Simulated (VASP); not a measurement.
# ScIr2 (Fd-3m) in VASP: a series of runs, part 2 of 2

VASP 6.6.1. The steps go on from the part before.

## Step 3: Single point, PBEsol

This run uses another cell than the first one, of 18.18 Å³/atom.

INCAR reads:

```
SYSTEM = ScIr2
ALGO = Normal
EDIFF = 1E-6
ENCUT = 520
GGA = PS
ISIF = 2
ISMEAR = 1
LASPH = .True.
LCHARG = .False.
LREAL = .False.
LWAVE = .False.
NBANDS = 38
NELM = 100
PREC = Accurate
SIGMA = 0.05
```

KPOINTS reads:

```
k-points
0
Gamma
  6 6 6
  0 0 0
```

POSCAR reads:

```
ScIr2
1.0
    0.0000000000      3.7925971442      3.7925971442
    3.7925971442      0.0000000000      3.7925971442
    3.7925971442      3.7925971442      0.0000000000
Sc Ir
2 4
Direct
    0.0000000000      0.0000000000      0.0000000000
    0.2500000000      0.2500000000      0.2500000000
    0.6250000000      0.6250000000      0.6250000000
    0.1250000000      0.6250000000      0.6250000000
    0.6250000000      0.6250000000      0.1250000000
    0.6250000000      0.1250000000      0.6250000000
```

Potentials or basis: VASP PAW PBE potentials, release 64 (Sc_sv, Ir).

Command:

```console
> cat potpaw_PBE.64/Sc_sv/POTCAR potpaw_PBE.64/Ir/POTCAR > POTCAR
> mpirun -np 1 vasp_std > vasp.out
```

OUTCAR:

```text
SYSTEM = ScIr2
   EDIFF = 1E-6
   ENCUT = 520
   GGA = PS
   ISIF = 2
   ISMEAR = 1
   LASPH = .True.
   LREAL = .False.
   NELM = 100
   PREC = Accurate

 ion  position               nearest neighbor table
   1  0.000  0.000  0.000-   3 3.14   5 3.14   3 3.14   5 3.14   3 3.14   4 3.14   6 3.14   4 3.14
                             5 3.14   6 3.14   4 3.14   6 3.14   2 3.28   2 3.28   2 3.28   2 3.28
   2  0.250  0.250  0.250-   4 3.14   5 3.14   6 3.14   3 3.14   4 3.14   6 3.14   3 3.14   5 3.14
                             3 3.14   5 3.14   4 3.14   6 3.14   1 3.28   1 3.28   1 3.28   1 3.28
   3  0.625  0.625  0.625-   4 2.68   5 2.68   6 2.68   5 2.68   6 2.68   4 2.68   1 3.14   2 3.14
                             1 3.14   2 3.14   1 3.14   2 3.14
   4  0.125  0.625  0.625-   3 2.68   5 2.68   6 2.68   3 2.68   5 2.68   6 2.68   2 3.14   2 3.14
                             1 3.14   1 3.14   2 3.14   1 3.14
   5  0.625  0.625  0.125-   3 2.68   3 2.68   4 2.68   6 2.68   6 2.68   4 2.68   1 3.14   2 3.14
                             1 3.14   2 3.14   1 3.14   2 3.14
   6  0.625  0.125  0.625-   3 2.68   5 2.68   3 2.68   4 2.68   5 2.68   4 2.68   2 3.14   2 3.14
                             1 3.14   1 3.14   1 3.14   2 3.14

  LATTYP: Found a face centered cubic cell.
 ALAT       =     7.5851942884

  Lattice vectors:

 A1 = (   0.0000000000,   3.7925971442,   3.7925971442)
 A2 = (   3.7925971442,   0.0000000000,   3.7925971442)
 A3 = (   3.7925971442,   3.7925971442,   0.0000000000)

Analysis of symmetry for initial positions (statically):
=====================================================================
 Subroutine PRICEL returns:
 Original cell was already a primitive cell.

 Routine SETGRP: Setting up the symmetry group for a
 face centered cubic supercell.

 Subroutine GETGRP returns: Found 48 space group operations
 (whereof 24 operations were pure point group operations)
 out of a pool of 48 trial point group operations.

The static configuration has the point symmetry T_d .
 The point group associated with its full space group is O_h .
[... 135 lines left out ...]
  Fermi-wavevector in a.u.,A,eV,Ry     =   1.326185  2.506126 23.929474  1.758767
  Thomas-Fermi vector in A             =   2.455591
   LORBIT       =      0    0 simple, 1 ext, 2 COOP (PROOUT), +10 PAW based schemes
   GGA     = PS    functional components
   LHFCALC =     F    Hartree Fock is set to
   AEXX    =    0.0000 exact exchange contribution
   IVDW    =     0    specifies the selected vdW correction
   LEPSILON=     F    determine dielectric tensor
   LRPA    =     F    only Hartree local field effects (RPA)
 non-spin polarized calculation
 Methfessel and Paxton  Order N= 1 SIGMA  =   0.05
  energy-cutoff  :      520.00
  volume of cell :      109.10
 maximum number of plane-waves:      2954
   NGX = 19   NGY = 19   NGZ = 19

 number of electron      57.9999997 magnetization

 Free energy of the ion-electron system (eV)
  ---------------------------------------------------
  ext. energy  EPLUGINS =         0.00000000
  ---------------------------------------------------
  free energy    TOTEN  =       -56.14848364 eV

  energy without entropy =      -56.14880155  energy(sigma->0) =      -56.14858961

 E-fermi :   6.4281     XC(G=0): -12.1068

 val. band max:        6.4253487742   @ k =   0.1667   0.1667   0.0000
 cond. band min:       6.4422605555   @ k =  -0.1667   0.1667   0.0000
 fundamental gap:      0.0169117813
 Fermi energy:         6.4281164956

 k-point     1 :       0.0000    0.0000    0.0000
  band No.  band energies     occupation
      1     -43.3489      2.00000
      2     -43.3126      2.00000
      3     -22.0661      2.00000
      4     -22.0661      2.00000
      5     -22.0661      2.00000
      6     -21.9628      2.00000
[... 645 lines left out ...]
     37       9.0404      0.00000
     38       9.1315      0.00000

------------------------ aborting loop because EDIFF is reached ----------------------------------------

  FORCE on cell =-STRESS in cart. coord.  units (eV):
  Direction    XX          YY          ZZ          XY          YZ          ZX
  --------------------------------------------------------------------------------------
  -------------------------------------------------------------------------------------
  Total      -13.1327693    -13.1327693    -13.1327693     -0.0000000     -0.0000000      0.0000000
  in kB     -192.8531605   -192.8531605   -192.8531605     -0.0000000     -0.0000000      0.0000000
  external PRESSURE =    -192.8531605 kB  Pullay stress =       0.0000000 kB

 VOLUME and BASIS-vectors are now :
 -----------------------------------------------------------------------------
  energy-cutoff  :      520.00
  volume of cell :      109.10
      direct lattice vectors                 reciprocal lattice vectors
     0.000000000  3.792597144  3.792597144    -0.131835779  0.131835779  0.131835779
     3.792597144  0.000000000  3.792597144     0.131835779 -0.131835779  0.131835779
     3.792597144  3.792597144  0.000000000     0.131835779  0.131835779 -0.131835779

 POSITION                                       TOTAL-FORCE (eV/Angst)
 -----------------------------------------------------------------------------------
      0.00000      0.00000      0.00000        -0.000000     -0.000000     -0.000000
      1.89630      1.89630      1.89630         0.000000      0.000000      0.000000
      4.74075      4.74075      4.74075         0.000000     -0.000000      0.000000
      4.74075      2.84445      2.84445         0.000000     -0.000000      0.000000
      2.84445      2.84445      4.74075         0.000000      0.000000      0.000000
      2.84445      4.74075      2.84445         0.000000      0.000000      0.000000
 -----------------------------------------------------------------------------------
    total drift:                                0.000000      0.000000      0.000000

  FREE ENERGIE OF THE ION-ELECTRON SYSTEM (eV)
  ---------------------------------------------------
  free  energy   TOTEN  =       -56.1484836442 eV

  energy  without entropy=      -56.1488015547  energy(sigma->0) =      -56.14858961
```

Run time: 89 s. Hardware: 1 thread of Intel Xeon Platinum 8275CL at 3.00GHz (Skylake/Cascade Lake), shared host; peak memory 0.26 GiB.

What came out:

```
Free energy            : -56.1485 eV
Pressure               : -19.3 GPa
Band gap on the k mesh : zero (bands 29 and 30 overlap by 0.53 eV)
```

Levels at points of the mesh, in eV from the Fermi level:
```csv
k point,band 26,band 27,band 28,band 29,band 30,band 31,band 32,band 33
"(0.00, 0.00, 0.00)",-0.54,-0.40,-0.40,-0.22,-0.22,-0.22,1.10,1.81
"(0.50, 0.00, 0.00)",-0.72,-0.64,-0.26,-0.26,0.85,0.85,0.96,0.96
"(0.50, 0.50, 0.00)",-2.29,-0.59,-0.59,-0.47,-0.47,0.41,0.41,1.68
```

Caveat: the cell stands under tension; the PAW data sets were made with another functional, which shifts forces and pressure a little; spin-orbit coupling is left out, which moves the levels of the heavy elements.
